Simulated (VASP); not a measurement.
# TaCu2N2: relaxation of the atoms with BEEF-vdW

Slab: TaCu2N2, a slab with vacuum.

```
Cu N Ta
1.0
     3.13600    0.00000    0.00000
    -1.56800    2.71586    0.00000
     0.00000    0.00000   20.81267
Cu N Ta
2 2 1
Cartesian
  1.5680 0.9053 7.5000
  0.0000 1.8106 13.3127
  1.5680 0.9053 9.5751
  0.0000 1.8106 11.2375
  0.0000 0.0000 10.4063
```

The cell isn't the ideal one: the (0 0 1) slab of TaCuN2, cut from the database cell, not relaxed.

- Program: VASP 6.6.1
- Task: relaxation of the atoms
- Functional: BEEF-vdW
- Potentials or basis: VASP PAW PBE potentials, release 64 (Cu, N, Ta_pv)
- Cutoff: 520 eV
- k mesh: 10 × 10 × 1
- Occupations: gaussian, width 0.05 eV
- Spin: no spin polarisation
- Dipole correction: yes
- Atoms held fixed (from 0): [0, 2]
- Further INCAR settings: ALGO = Normal; EDIFF = 1e-06; IBRION = 2; EDIFFG = -0.01; NSW = 40

| Item | Value |
| --- | --- |
| Energy gained by relaxing | 270.7 meV/atom |
| Ionic steps | 13 |
| Band gap on the k mesh | none (metal or under the smearing width) |

Step by step:
```csv
step,energy change (eV),largest force (eV/Å),pressure (GPa)
1,0.0000,6.0462,6.52
2,-0.8716,3.4240,3.33
3,-0.8913,3.6687,3.45
4,-1.0922,2.8099,2.32
5,-1.2130,1.4328,0.79
6,-1.3371,0.9275,-0.95
7,-1.3489,0.7366,-1.61
8,-1.3522,0.7833,-1.74
9,-1.3533,0.7668,-1.71
10,-1.3533,0.7676,-1.71
11,-1.3533,0.7597,-1.74
12,-1.3533,0.7530,-1.74
13,-1.3534,0.7304,-1.78
```

Final structure:
```
CELL_PARAMETERS angstrom
3.13600 0.00000 0.00000
-1.56800 2.71586 0.00000
0.00000 0.00000 20.81267
ATOMIC_POSITIONS crystal
Cu 0.66667 0.33333 0.36036
Cu 0.33333 0.66667 0.65533
N 0.66667 0.33333 0.46006
N 0.33333 0.66667 0.56355
Ta 0.00000 0.00000 0.51075
```

Levels at points of the mesh, in eV from the Fermi level:
| k point | band 19 | band 20 | band 21 | band 22 | band 23 | band 24 |
| --- | --- | --- | --- | --- | --- | --- |
| (0.00, 0.00, 0.00) | -1.60 | -1.18 | -0.49 | -0.49 | -0.37 | 1.36 |
| (0.50, 0.00, 0.00) | -1.28 | -1.13 | -0.79 | 0.84 | 2.35 | 2.51 |

Wall time 50 min on 1 thread of Intel(R) Xeon(R) Platinum 8259CL CPU @ 2.50GHz (Skylake/Cascade Lake) (shared host), peak memory 0.78 GiB.

Caveat: the PAW data sets were made with another functional, which shifts forces and pressure a little; the run has no spin polarisation. Spin-orbit coupling is left out, which matters for the levels of Ta.
